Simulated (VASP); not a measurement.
# Cs8ZnCd7Cl24 (a cell with a defect) in VASP: single point with LDA

Aim: the single point of Cs8ZnCd7Cl24 (a cell with a defect) with LDA.

All numbers are computed with VASP 6.6.1; they aren't measurements. Logs are shortened: lines on timing, memory, paths and dates and some standing lists are left out, and cuts for length are marked.

### Step 1. The cell of the first run

The cell holds a defect, 40 atoms: a = 10.400 Å, b = 10.400 Å, c = 10.400 Å, α = 90.00°, β = 90.00°, γ = 90.00°.

### Step 2. Single point, LDA

File INCAR:

```
SYSTEM = Cs8ZnCd7Cl24
  ALGO = Normal
  EDIFF = 1E-6
  ENCUT = 520
  ISIF = 2
  ISMEAR = 0
  LASPH = .True.
  LCHARG = .False.
  LREAL = Auto
  LUSENCCL = .False.
  LWAVE = .False.
  NBANDS = 194
  NELM = 60
  PREC = Accurate
  SIGMA = 0.01
```

File KPOINTS:

```
k-points
0
Gamma
  2 2 2
  0 0 0
```

File POSCAR:

```
Cs8ZnCd7Cl24
1.0
   10.4000000000      0.0000000000      0.0000000000
    0.0000000000     10.4000000000      0.0000000000
    0.0000000000      0.0000000000     10.4000000000
Cs Zn Cd Cl
8 1 7 24
Direct
    0.0034570150      0.0034570150      0.0034570150
    0.0034570150      0.0034570150      0.4965429850
    0.0034570150      0.4965429850      0.0034570150
    0.0034570150      0.4965429850      0.4965429850
    0.4965429850      0.0034570150      0.0034570150
    0.4965429850      0.0034570150      0.4965429850
    0.4965429850      0.4965429850      0.0034570150
    0.4965429850      0.4965429850      0.4965429850
    0.2500000000      0.2500000000      0.2500000000
    0.2500000000      0.2500000000      0.7500000000
    0.2500000000      0.7500000000      0.2500000000
    0.2500000000      0.7500000000      0.7500000000
    0.7500000000      0.2500000000      0.2500000000
    0.7500000000      0.2500000000      0.7500000000
    0.7500000000      0.7500000000      0.2500000000
    0.7500000000      0.7500000000      0.7500000000
    0.0105864906      0.2500000000      0.2500000000
    0.0013185676      0.2500000000      0.7500000000
    0.0013185676      0.7500000000      0.2500000000
    0.0008702174      0.7500000000      0.7500000000
    0.4894135094      0.2500000000      0.2500000000
    0.4986814324      0.2500000000      0.7500000000
    0.4986814324      0.7500000000      0.2500000000
    0.4991297826      0.7500000000      0.7500000000
    0.2500000000      0.0105864906      0.2500000000
    0.2500000000      0.0013185676      0.7500000000
    0.2500000000      0.4894135094      0.2500000000
    0.2500000000      0.4986814324      0.7500000000
    0.7500000000      0.0013185676      0.2500000000
    0.7500000000      0.0008702174      0.7500000000
    0.7500000000      0.4986814324      0.2500000000
    0.7500000000      0.4991297826      0.7500000000
    0.2500000000      0.2500000000      0.0105864906
    0.2500000000      0.2500000000      0.4894135094
    0.2500000000      0.7500000000      0.0013185676
    0.2500000000      0.7500000000      0.4986814324
    0.7500000000      0.2500000000      0.0013185676
    0.7500000000      0.2500000000      0.4986814324
    0.7500000000      0.7500000000      0.0008702174
    0.7500000000      0.7500000000      0.4991297826
```

Potentials or basis: VASP PAW LDA potentials, release 64 (Cs_sv, Zn, Cd, Cl).

Started as:

```sh
cat potpaw_LDA.64/Cs_sv/POTCAR potpaw_LDA.64/Zn/POTCAR potpaw_LDA.64/Cd/POTCAR potpaw_LDA.64/Cl/POTCAR > POTCAR
mpirun -np 1 vasp_std > vasp.out
```

OUTCAR:

```text
SYSTEM = Cs8ZnCd7Cl24
   EDIFF = 1E-6
   ENCUT = 520
   ISIF = 2
   ISMEAR = 0
   LASPH = .True.
   LREAL = Auto
   NELM = 60
   PREC = Accurate

 ion  position               nearest neighbor table
   1  0.003  0.003  0.003-
   2  0.003  0.003  0.497-
   3  0.003  0.497  0.003-
   4  0.003  0.497  0.497-
   5  0.497  0.003  0.003-
   6  0.497  0.003  0.497-
   7  0.497  0.497  0.003-
   8  0.497  0.497  0.497-
   9  0.250  0.250  0.250-  17 2.49  21 2.49  25 2.49  27 2.49  33 2.49  34 2.49
  10  0.250  0.250  0.750-  18 2.59  22 2.59  26 2.59  28 2.59  33 2.71  34 2.71
  11  0.250  0.750  0.250-  19 2.59  23 2.59  35 2.59  36 2.59  25 2.71  27 2.71
  12  0.250  0.750  0.750-  20 2.59  24 2.59  26 2.61  28 2.61  35 2.61  36 2.61
  13  0.750  0.250  0.250-  29 2.59  31 2.59  37 2.59  38 2.59  17 2.71  21 2.71
  14  0.750  0.250  0.750-  30 2.59  32 2.59  18 2.61  22 2.61  37 2.61  38 2.61
  15  0.750  0.750  0.250-  39 2.59  40 2.59  29 2.61  31 2.61  19 2.61  23 2.61
  16  0.750  0.750  0.750-  20 2.61  24 2.61  30 2.61  32 2.61  39 2.61  40 2.61
  17  0.011  0.250  0.250-   9 2.49  13 2.71
  18  0.001  0.250  0.750-  10 2.59  14 2.61
  19  0.001  0.750  0.250-  11 2.59  15 2.61
  20  0.001  0.750  0.750-  12 2.59  16 2.61
  21  0.489  0.250  0.250-   9 2.49  13 2.71
  22  0.499  0.250  0.750-  10 2.59  14 2.61
[... 16 lines left out ...]
  39  0.750  0.750  0.001-  15 2.59  16 2.61
  40  0.750  0.750  0.499-  15 2.59  16 2.61

  LATTYP: Found a simple cubic cell.
 ALAT       =    10.4000000000

  Lattice vectors:

 A1 = (  10.4000000000,   0.0000000000,   0.0000000000)
 A2 = (   0.0000000000,  10.4000000000,   0.0000000000)
 A3 = (   0.0000000000,   0.0000000000,  10.4000000000)

Analysis of symmetry for initial positions (statically):
=====================================================================
 Subroutine PRICEL returns:
 Original cell was already a primitive cell.

 Routine SETGRP: Setting up the symmetry group for a
 simple cubic supercell.

 Subroutine GETGRP returns: Found 48 space group operations
 (whereof  6 operations were pure point group operations)
 out of a pool of 48 trial point group operations.

The static configuration has the point symmetry C_3v.
 The point group associated with its full space group is O_h .

Analysis of symmetry for dynamics (positions and initial velocities):
=====================================================================
 Subroutine PRICEL returns:
 Original cell was already a primitive cell.

 Routine SETGRP: Setting up the symmetry group for a
 simple cubic supercell.

 Subroutine GETGRP returns: Found 48 space group operations
 (whereof  6 operations were pure point group operations)
 out of a pool of 48 trial point group operations.

The dynamic configuration has the point symmetry C_3v.
 The point group associated with its full space group is O_h .

 Subroutine INISYM returns: Found 48 space group operations
 (whereof  6 operations are pure point group operations),
 and found     1 'primitive' translations

----------------------------------------------------------------------------------------

                                     Primitive cell

  volume of cell :    1124.8640

  direct lattice vectors                    reciprocal lattice vectors
    10.400000000  0.000000000  0.000000000     0.096153846  0.000000000  0.000000000
     0.000000000 10.400000000  0.000000000     0.000000000  0.096153846  0.000000000
     0.000000000  0.000000000 10.400000000     0.000000000  0.000000000  0.096153846

  length of vectors
    10.400000000 10.400000000 10.400000000     0.096153846  0.096153846  0.096153846

  position of ions in fractional coordinates (direct lattice)
     0.003457015  0.003457015  0.003457015
     0.003457015  0.003457015  0.496542985
     0.003457015  0.496542985  0.003457015
     0.003457015  0.496542985  0.496542985
     0.496542985  0.003457015  0.003457015
     0.496542985  0.003457015  0.496542985
[... 32 lines left out ...]
     0.750000000  0.750000000  0.000870217
     0.750000000  0.750000000  0.499129783

  ion indices of the primitive-cell ions
   primitive index   ion index
                 1           1
                 2           2
                 3           3
                 4           4
                 5           5
                 6           6
[... 32 lines left out ...]
                39          39
                40          40

----------------------------------------------------------------------------------------

 KPOINTS: k-points

Automatic generation of k-mesh.
 Grid dimensions read from file:
 generate k-points for:    2    2    2

 Generating k-lattice:

  Cartesian coordinates                     Fractional coordinates (reciprocal lattice)
     0.048076923  0.000000000  0.000000000     0.500000000  0.000000000  0.000000000
     0.000000000  0.048076923  0.000000000     0.000000000  0.500000000  0.000000000
     0.000000000  0.000000000  0.048076923     0.000000000  0.000000000  0.500000000

  Length of vectors
     0.048076923  0.048076923  0.048076923

  Shift w.r.t. Gamma in fractional coordinates (k-lattice)
     0.000000000  0.000000000  0.000000000

 Subroutine IBZKPT returns following result:
 ===========================================

 Found      4 irreducible k-points:

 Following reciprocal coordinates:
            Coordinates               Weight
  0.000000  0.000000  0.000000      1.000000
  0.500000  0.000000  0.000000      3.000000
  0.500000  0.500000  0.000000      3.000000
  0.500000  0.500000  0.500000      1.000000
   k-points           NKPTS =      4   k-points in BZ     NKDIM =      4   number of bands    NBANDS=    194
   number of dos      NEDOS =    301   number of ions     NIONS =     40
   total plane-waves  NPLWV = 512000
   dimension x,y,z NGX =    80 NGY =   80 NGZ =   80
   dimension x,y,z NGXF=   160 NGYF=  160 NGZF=  160
   ions per type =               8   1   7  24
   NGX,Y,Z   is equivalent  to a cutoff of  12.79, 12.79, 12.79 a.u.
   NGXF,Y,Z  is equivalent  to a cutoff of  25.58, 25.58, 25.58 a.u.
 SYSTEM =  Cs8ZnCd7Cl24
   PREC   = accura    normal or accurate (medium, high low for compatibility)
   ISTART =      0    job   : 0-new  1-cont  2-samecut
   ICHARG =      2    charge: 1-file 2-atom 10-const
   ISPIN  =      1    spin polarized calculation?
   LNONCOLLINEAR =      F non collinear calculations
   LSORBIT =      F    spin-orbit coupling
   LASPH  =      T    aspherical Exc in radial PAW
   ENCUT  =  520.0 eV  38.22 Ry    6.18 a.u.  19.34 19.34 19.34*2*pi/ulx,y,z
   NELM   =     60;   NELMIN=  2; NELMDL= -5     # of ELM steps
   EDIFF  = 0.1E-05   stopping-criterion for ELM
   LREAL  =      T    real-space projection
   EDIFFG = 0.1E-04   stopping-criterion for IOM
   NSW    =      0    number of steps for IOM
   IBRION =     -1    ionic relax: 0-MD 1-quasi-New 2-CG
   NFREE  =      0    steps in history (QN), initial steepest desc. (CG)
   ISIF   =      2    stress and relaxation
   ISYM   =      2    0-nonsym 1-usesym 2-fastsym
   POTIM  = 0.5000    time-step for ionic-motion
   TEBEG  =    0.0;   TEEND  =   0.0 temperature during run
   PSTRESS=    0.0 pullay stress
   NELECT =     336.0000    total number of electrons
   NUPDOWN=      -1.0000    fix difference up-down
   EMIN   =  10.00;   EMAX   =-10.00  energy-range for DOS
   EFERMI =   0.00;   METHOD = LEGACY
   ISMEAR =     0;   SIGMA  =   0.01  broadening in eV -4-tet -1-fermi 0-gaus
   EFERMI_NEDOS =   21; number of points for ismear=-14 and -15
   IALGO  =     38    algorithm
   IMIX   =      4    mixing-type and parameters
     AMIX     =   0.40;   BMIX     =  1.00
     AMIX_MAG =   1.60;   BMIX_MAG =  1.00
  volume/ion in A,a.u.               =      28.12       189.77
  Fermi-wavevector in a.u.,A,eV,Ry     =   1.094346  2.068014 16.294239  1.197593
  Thomas-Fermi vector in A             =   2.230649
   LORBIT       =      0    0 simple, 1 ext, 2 COOP (PROOUT), +10 PAW based schemes
   GGA     = CA    functional components
   LHFCALC =     F    Hartree Fock is set to
   AEXX    =    0.0000 exact exchange contribution
   IVDW    =     0    specifies the selected vdW correction
   LEPSILON=     F    determine dielectric tensor
   LRPA    =     F    only Hartree local field effects (RPA)
 non-spin polarized calculation
 Gauss-broadening in eV      SIGMA  =   0.01
  energy-cutoff  :      520.00
  volume of cell :     1124.86
 maximum number of plane-waves:     30368
 NGX is ok and might be reduce to    80
   NGX = 39   NGY = 39   NGZ = 39

 number of electron     336.0000049 magnetization

 Free energy of the ion-electron system (eV)
  ---------------------------------------------------
  ext. energy  EPLUGINS =         0.00000000
  ---------------------------------------------------
  free energy    TOTEN  =      -134.54743448 eV

  energy without entropy =     -134.54743448  energy(sigma->0) =     -134.54743448

 E-fermi :  -0.1288     XC(G=0):  -9.1168

 val. band max:       -0.1732312357   @ k =   0.0000   0.0000   0.0000
 cond. band min:       1.2886569482   @ k =   0.0000   0.0000   0.0000
 fundamental gap:      1.4618881839
 Fermi energy:        -0.1288274021

 k-point     1 :       0.0000    0.0000    0.0000
  band No.  band energies     occupation
      1     -19.0539      2.00000
      2     -19.0438      2.00000
      3     -19.0438      2.00000
      4     -19.0438      2.00000
      5     -19.0361      2.00000
      6     -19.0361      2.00000
[... 172 lines left out ...]
    179       5.7767      0.00000
    180       5.7767      0.00000

 k-point     2 :       0.5000    0.0000    0.0000
  band No.  band energies     occupation
      1     -19.0496      2.00000
      2     -19.0481      2.00000
      3     -19.0405      2.00000
      4     -19.0405      2.00000
      5     -19.0393      2.00000
      6     -19.0393      2.00000
[... 172 lines left out ...]
    179       6.1073      0.00000
    180       6.1107      0.00000

 k-point     3 :       0.5000    0.5000    0.0000
  band No.  band energies     occupation
      1     -19.0457      2.00000
      2     -19.0444      2.00000
      3     -19.0444      2.00000
      4     -19.0431      2.00000
      5     -19.0377      2.00000
      6     -19.0366      2.00000
[... 172 lines left out ...]
    179       6.5109      0.00000
    180       6.5464      0.00000

 k-point     4 :       0.5000    0.5000    0.5000
  band No.  band energies     occupation
      1     -19.0423      2.00000
      2     -19.0411      2.00000
      3     -19.0411      2.00000
      4     -19.0411      2.00000
      5     -19.0399      2.00000
      6     -19.0399      2.00000
[... 172 lines left out ...]
    179       6.7224      0.00000
    180       6.7224      0.00000
 [bands above 180 left out]

------------------------ aborting loop because EDIFF is reached ----------------------------------------

  FORCE on cell =-STRESS in cart. coord.  units (eV):
  Direction    XX          YY          ZZ          XY          YZ          ZX
  --------------------------------------------------------------------------------------
  -------------------------------------------------------------------------------------
  Total      -16.0805237    -16.0805237    -16.0805237      0.0000000     -0.0000000     -0.0000000
  in kB      -22.9039694    -22.9039694    -22.9039694      0.0000000     -0.0000000     -0.0000000
  external PRESSURE =     -22.9039694 kB  Pullay stress =       0.0000000 kB

 VOLUME and BASIS-vectors are now :
 -----------------------------------------------------------------------------
  energy-cutoff  :      520.00
  volume of cell :     1124.86
      direct lattice vectors                 reciprocal lattice vectors
    10.400000000  0.000000000  0.000000000     0.096153846  0.000000000  0.000000000
     0.000000000 10.400000000  0.000000000     0.000000000  0.096153846  0.000000000
     0.000000000  0.000000000 10.400000000     0.000000000  0.000000000  0.096153846

 POSITION                                       TOTAL-FORCE (eV/Angst)
 -----------------------------------------------------------------------------------
      0.03595      0.03595      0.03595        -0.005733     -0.005733     -0.005733
      0.03595      0.03595      5.16405        -0.005733     -0.005733      0.005733
      0.03595      5.16405      0.03595        -0.005733      0.005733     -0.005733
      0.03595      5.16405      5.16405        -0.005733      0.005733      0.005733
      5.16405      0.03595      0.03595         0.005733     -0.005733     -0.005733
      5.16405      0.03595      5.16405         0.005733     -0.005733      0.005733
[... 32 lines left out ...]
      7.80000      7.80000      0.00905        -0.000000     -0.000000     -0.003742
      7.80000      7.80000      5.19095        -0.000000     -0.000000      0.003742
 -----------------------------------------------------------------------------------
    total drift:                                0.000000      0.000000      0.000000

  FREE ENERGIE OF THE ION-ELECTRON SYSTEM (eV)
  ---------------------------------------------------
  free  energy   TOTEN  =      -134.5474344838 eV

  energy  without entropy=     -134.5474344838  energy(sigma->0) =     -134.54743448
```

Run time: 2.5 min. Hardware: 1 × NVIDIA H100 80GB with 1 thread of AMD EPYC 7R13 (Zen 3), shared host; peak memory 2.1 GiB.

What came out:

* Free energy: -134.5474 eV
* Pressure: -2.3 GPa
* Largest force: 0.017 eV/Å
* Band gap on the k mesh: 1.46 eV

Forces in eV/Å, atoms in the order of the input:
```
Cs  -0.006 -0.006 -0.006
Cs  -0.006 -0.006  0.006
Cs  -0.006  0.006 -0.006
Cs  -0.006  0.006  0.006
Cs   0.006 -0.006 -0.006
Cs   0.006 -0.006  0.006
Cs   0.006  0.006 -0.006
Cs   0.006  0.006  0.006
Zn   0.000  0.000  0.000
Cd   0.000  0.000  0.000
Cd   0.000  0.000  0.000
Cd   0.000  0.000  0.000
Cd   0.000  0.000  0.000
Cd   0.000  0.000  0.000
Cd   0.000  0.000  0.000
Cd   0.000  0.000  0.000
Cl  -0.001  0.000  0.000
Cl   0.017  0.000  0.000
Cl   0.017  0.000  0.000
Cl  -0.004  0.000  0.000
Cl   0.001  0.000  0.000
Cl  -0.017  0.000  0.000
Cl  -0.017  0.000  0.000
Cl   0.004  0.000  0.000
Cl   0.000 -0.001  0.000
Cl   0.000  0.017  0.000
Cl   0.000  0.001  0.000
Cl   0.000 -0.017  0.000
Cl   0.000  0.017  0.000
Cl   0.000 -0.004  0.000
Cl   0.000 -0.017  0.000
Cl   0.000  0.004  0.000
Cl   0.000  0.000 -0.001
Cl   0.000  0.000  0.001
Cl   0.000  0.000  0.017
Cl   0.000  0.000 -0.017
Cl   0.000  0.000  0.017
Cl   0.000  0.000 -0.017
Cl   0.000  0.000 -0.004
Cl   0.000  0.000  0.004
```

Caveat: spin-orbit coupling is left out, which moves the levels of the heavy elements.
